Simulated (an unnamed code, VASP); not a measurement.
# WS2 in two plane-wave programs

Aim: how closely do two programs agree when they are given the same cell, functional and k mesh? The cell is taken from a series of runs on this material, whose earlier steps may have relaxed, scaled, displaced or heated it; both programs get it as it stands.

Main program and level: unnamed code; plane waves, with VASP 6.6.1 beside it; PBEsol.

### Step 1. The starting structure

The structure is hexagonal, space group P-6m2 (No. 187). The conventional cell has a = 3.146 Å, b = 3.146 Å, c = 17.207 Å, α = 90.00°, β = 90.00°, γ = 120.00°. Nearest to W lie 6 S at 2.40 Å. S has 3 W at 2.40 Å nearest. Farther neighbours and most contacts between anions are not listed.

Coordinates:

```cif
data_structure
_symmetry_space_group_name_H-M 'P 1'
_symmetry_Int_Tables_number 1
_cell_length_a 3.1459
_cell_length_b 3.1459
_cell_length_c 17.2075
_cell_angle_alpha 90.000
_cell_angle_beta 90.000
_cell_angle_gamma 120.000
_cell_volume 147.48
loop_
_atom_site_label
_atom_site_type_symbol
_atom_site_fract_x
_atom_site_fract_y
_atom_site_fract_z
_atom_site_occupancy
W1 W 0.00000 0.00000 0.00000 1
S2 S 0.33333 0.66667 0.90894 1
S3 S 0.33333 0.66667 0.09106 1
```

### Step 2. The unnamed code: zone-centre phonons, PBEsol

The unnamed code runs on its PAW soft_1 files.

Second derivatives magnify differences that forces hide, and they need a tight electronic threshold.

input.yaml reads:

```yaml
crystal:
  lattice:
    - [3.1458919227, 0.0, 0.0]
    - [-1.5729459614, 2.7244223226, 0.0]
    - [0.0, 0.0, 17.2074729095]
  atoms:
    - { symbol: W, position: [0.0, 0.0, 0.0] }
    - { symbol: S, position: [0.3333333333, 0.6666666667, 0.9089436871] }
    - { symbol: S, position: [0.3333333333, 0.6666666667, 0.0910563129] }
kpoints:
  mp_grid: { grid: [12, 12, 2] }
hamiltonian:
  xc: pbesol
  pseudopotentials: { kind: paw, paw: { folder: soft_1 }, xc_functional: pbe }
scf:
  occupations: { method: fixed }
output:
  eigenvalues: true
phonons:
  method: dfpt
  qmesh: [3, 3, 1]
  temperatures: { t_max: 1000, t_step: 50 }
  qpath:
    path:
      - [[0.0, 0.0, 0.0], [0.5, 0.0, 0.0], [0.33333333, 0.33333333, 0.0], [0.0, 0.0, 0.0], [0.0, 0.0, 0.5], [0.5, 0.0, 0.5], [0.33333333, 0.33333333, 0.5], [0.0, 0.0, 0.5]]
      - [[0.5, 0.0, 0.5], [0.5, 0.0, 0.0]]
      - [[0.33333333, 0.33333333, 0.5], [0.33333333, 0.33333333, 0.0]]
    npoints: 10
```

The run is started by

```bash
dft run input.yaml --threads 4 --pin off --max-ram 10240MiB --backend cpu --events-out ev --progress --plain --runs-dir out
```

Numbers of over 12 decimals in the logs are rounded to 6 here.

What it wrote:

```text
Engine: dft, aarch64-unknown-linux-gnu
Pseudopotentials: kind: paw
Pseudopotential: W, paw, valence charge 14, recommended cutoff 420 eV (normal), soft_1/W.paw
Pseudopotential: S, paw, valence charge 6, recommended cutoff 420 eV (normal), soft_1/S.paw
Functional definition: PBEsol
  exchange = pbesol_x
  correlation = pbesol_c
Crystal: 3 atoms, lattice volume = 147.481 Å³
Basis set: ecut = 420 eV, 2853 PW (Γ), exchange–correlation on 48×48×240 points (8 copies of the dense FFT grid, shifted against one another)
Bands: 17, of which v1, the nominal top of the filled ones, is band 13 counted from 1 (12 counted from 0)
Symmetry: 12 space group operations
k-points: 38 of 288 (time reversal used)
Non-local potential: W, projectors of the file, l = 0: 3, l = 1: 2, l = 2: 2, l = 3: 1
Non-local potential: S, projectors of the file, l = 0: 2, l = 1: 2, l = 2: 1
PAW form: soft (Blöchl's): semilocal exchange-correlation on the pseudo side does not see the compensation charge
PAW frozen core: W, regenerated for the run's functional, and the local potential with it (the file was generated under x = pbe(κ = 0.804, μ = 0.219515), c = pbe(β = 0.066725))
PAW frozen core: S, regenerated for the run's functional, and the local potential with it (the file was generated under x = pbe(κ = 0.804, μ = 0.219515), c = pbe(β = 0.066725))
PAW one-centre angular grid: W, 590 points (default); XC on 64 Gauss nodes
PAW one-centre angular grid: S, 110 points (default); XC on 64 Gauss nodes
Initial density: superposition of atomic densities (neutral atoms: chi_scale 0, normalization atom)
Initial wavefunctions: pseudopotential atomic-orbital guess
Functional: x = pbesol(κ = 0.804, μ = 0.123457), c = pbesol(β = 0.046)
SCF iter   1: F=—  HF=-12030.508752 eV  |F-HF|=—  |Δ(HF+E_count)|=         —  Δρ=2.72e-2  dr2=1.28e0  ethr=3.10e-3  ⟨swp⟩=5.5  Hψ=3801  notcnv=0  defer=50
preconditioner: auto → none  [insulator: Δε(μ)=1.870 eV  Ē_g=9.131 eV  n_scr=10 (ndim 8)  ℏωp=13.0 eV  f_vac=0.605  ε∞_Penn≈3.0]
SCF iter   2: F=—  HF=-12030.095218 eV  |F-HF|=—  |Δ(HF+E_count)|=   4.14e-1  Δρ=1.06e-2  dr2=8.87e-2  ethr=3.10e-3  ⟨swp⟩=3.5  Hψ=1794  notcnv=0  defer=70
SCF iter   3: F=—  HF=-12030.073545 eV  |F-HF|=—  |Δ(HF+E_count)|=   2.17e-2  Δρ=4.60e-3  dr2=1.52e-2  ethr=3.41e-4  ⟨swp⟩=2.3  Hψ=1014  notcnv=0  defer=76
SCF iter   4: F=—  HF=-12030.070366 eV  |F-HF|=—  |Δ(HF+E_count)|=   3.18e-3  Δρ=6.16e-4  dr2=2.19e-3  ethr=5.83e-5  ⟨swp⟩=2.4  Hψ=1021  notcnv=0  defer=76
SCF iter   5: F=—  HF=-12030.070182 eV  |F-HF|=—  |Δ(HF+E_count)|=   1.83e-4  Δρ=4.90e-4  dr2=9.20e-4  ethr=8.42e-6  ⟨swp⟩=3.1  Hψ=1128  notcnv=0  defer=76
SCF iter   6: F=—  HF=-12030.070056 eV  |F-HF|=—  |Δ(HF+E_count)|=   1.26e-4  Δρ=2.00e-4  dr2=1.39e-4  ethr=3.54e-6  ⟨swp⟩=1.7  Hψ=729  notcnv=0  defer=76
SCF iter   7: F=—  HF=-12030.070035 eV  |F-HF|=—  |Δ(HF+E_count)|=   2.13e-5  Δρ=3.16e-5  dr2=2.81e-6  ethr=5.35e-7  ⟨swp⟩=2.2  Hψ=895  notcnv=0  defer=69
SCF iter   8: F=—  HF=-12030.069986 eV  |F-HF|=—  |Δ(HF+E_count)|=   4.88e-5  Δρ=6.60e-6  dr2=9.48e-8  ethr=1.08e-8  ⟨swp⟩=3.0  Hψ=1241  notcnv=0  defer=59
SCF iter   9: F=—  HF=-12030.069986 eV  |F-HF|=—  |Δ(HF+E_count)|=   1.70e-9  Δρ=2.71e-6  dr2=1.50e-8  ethr=3.64e-10  ⟨swp⟩=2.3  Hψ=1041  notcnv=0  defer=59
SCF iter  10: F=—  HF=-12030.069986 eV  |F-HF|=—  |Δ(HF+E_count)|=   3.53e-9  Δρ=2.30e-7  dr2=5.40e-11  ethr=5.76e-11  ⟨swp⟩=2.2  Hψ=932  notcnv=0  defer=59
SCF iter  11: F=-12030.069986 eV  HF=-12030.069986 eV  |F-HF|=3.64e-12  |Δ(HF+E_count)|=  5.46e-11  Δρ=4.79e-8  dr2=2.12e-12  ethr=1.00e-12  ⟨swp⟩=13.4  Hψ=5611  notcnv=0
SCF 1 converged in 11 iterations: F = -12030.069986 eV  dr2 = 2.12e-12
  greatest PAW one-centre occupation: 0.999 electrons in one spin orbital (limit 2), on the W atom at site 0 (counted from 0), in its partial waves of l = 0
NSCF: frozen V_eff on 38 k-points
NSCF: frozen V_eff on 86 k-points
DFPT response loops at q = (0, 0, 0) (fractional): preconditioner auto → none (the input reference at scf.mixing.eps_inf says where Resta's filter doesn't serve); β = 0.50; Broyden in place of MSR1
NSCF: frozen V_eff on 312 k-points
DFPT response loops at q = (0, 0.333333, 0) (fractional): mixed as the last ones told, above
NSCF: frozen V_eff on 312 k-points
DFPT response loops at q = (0.333333, 0.333333, 0) (fractional): mixed as the last ones told, above
SCF converged after 11 iterations
Free energy (F): -12030.069986 eV
Harris-Foulkes:  -12030.069986 eV  (|F-HF|=3.64e-12)
Internal energy: -12030.069986 eV  (E = F + TS)
E sigma→0 (E₀):  -12030.069986 eV
Fermi energy:    0.275804 eV
--- Per-component energies (eV) ---
  E_band       = -466.850003
  E_kinetic    = 634.944969
  E_local      = -12882.673541  (includes V_loc(G=0)·N_el)
  E_nonlocal   = 46.825947
  E_hartree    = 6157.471323
  E_xc         = -442.733534
  E_vxc        = -397.336942  (∫ρ·V_xc dr)
  E_paw        = -9635.712388  (= ΣΔE_a)
  E_vpaw       = -183.553287  (= ΣTr[D̂ρ^β])
  E_aug_tail   = 0.000155  (compensation charges beyond the density's cutoff)
  E_ewald      = 4091.461326
  E_core_change = 0.345757  (= ΣΔE_core)
  E_smearing   = -0.000000  (= −TS)
  E_closure    = 0.000000  (closes the sum)
  Σ components = -12030.069986   (vs F -12030.069986, Δ=0.00e0)
--- Band table (eV; the first three rows and the last of 38) ---
  k-point 0: bands = [... 9 lower, -1.9062, -1.2943, -1.2943, 0.1507, 3.2661, 3.2661, 3.4434, 3.4434]
  k-point 1: bands = [... 9 lower, -1.9062, -1.2943, -1.2943, 0.1507, 3.2661, 3.2661, 3.4434, 3.4434]
  k-point 2: bands = [... 9 lower, -2.2999, -1.4838, -1.1096, 0.1017, 3.1305, 3.1551, 3.3328, 3.4900]
  k-point 37: bands = [... 9 lower, -3.6231, -3.0326, -2.1243, 0.2758, 2.2126, 3.5812, 4.4429, 6.0448]
--- Phonons (Γ-DFPT): 4 representative perturbations + reference (Σ response iterations 14) ---
  ASR residual: 7.285e-5 → 0.000e0 eV/Å²; symmetrization residual: 3.664e-6 eV/Å²
  ASR residual per site (eV/Å²): 7.29e-5 2.55e-5 2.55e-5
  Γ frequencies (cm⁻¹): 0.00 0.00 0.00 295.32 295.32 355.57 355.57 416.21 437.84
--- Phonons (arbitrary-q DFPT): 3 irreducible q on the 3×3×1 mesh ---
  q = [0.0000, 0.0000, 0.0000] (star 1, of the zone-centre solve; hermiticity 2.19e-7, symmetrization 1.55e-11): -0.00 -0.00 0.00 295.32 295.32 355.57 355.57 416.21 437.84
  q = [0.0000, 0.3333, 0.0000] (star 6, 6 solved perturbations on 156 of 288 k-point pairs; hermiticity 1.05e-7, symmetrization 1.08e-10): 108.74 116.23 165.17 315.59 345.32 347.38 358.82 376.46 407.49
  q = [0.3333, 0.3333, 0.0000] (star 2, 4 solved perturbations in 436 linear systems a pass and spin channel, the states on 156 of 288 k-point pairs; hermiticity 1.68e-7, symmetrization 5.60e-9): 143.89 147.11 183.56 337.33 349.24 351.99 357.14 361.29 392.39
  sum rule: each row above includes the acoustic sum rule's correction from the zone centre's row sums; it moved no ω² by more than (0.47 cm⁻¹)²
  mesh force constants: q→R imaginary residual 0.00e0; ASR residual 7.285e-5 → 0.000e0 eV/Å²; symmetrization residual 1.066e-14 eV/Å²
  interpolated dispersion: 93 rows × 9 modes
  density of states and harmonic sums: on the 24×24×1 q-mesh, interpolated from the force constants of a 3×3×1 supercell (no non-analytic term)
  largest difference from the sums on the solved wave vectors: F 8.43e-2 eV, S 1.13e-4 and C_V 2.83e-5 eV/K
  zero-point energy: 0.156674 eV/cell   skipped modes (ω ≤ 0): 3   left out of the sums: 5.79e-4 of the cell's modes: C_V's classical limit lies that fraction below 3 k_B per atom; for a crystal, a wire or a layer, F and S can be off by more, and a phonons.interpolated_qmesh denser along its periods is the remedy for the sampling
```

Run time: 90 s. Hardware: 4 threads of Arm Neoverse V1, shared host; peak memory 1.2 GiB.

In the SCF lines HF is the Harris–Foulkes energy and dr2 the Hartree energy of the density residual, in eV; the loop may stop once dr2 is under the threshold and the program's other checks hold. Hψ counts applications of the Hamiltonian.

(Part 1 of 2 ends here.)

[Lines on the potential files, build, host, timing and source positions are cut from VASP's logs without a mark.]

[Logs are printed without paths, hosts, clocks, repeated set-up lines and the standing remarks that a program may print on its own settings, such as how far it seeks lower states.]

[Hosts, paths, dates, database ids (printed as entryN), source tags and the programs' standing remarks are cut or masked in the printed files.]

[VASP runs that did not converge can be left out without a line of their own.]
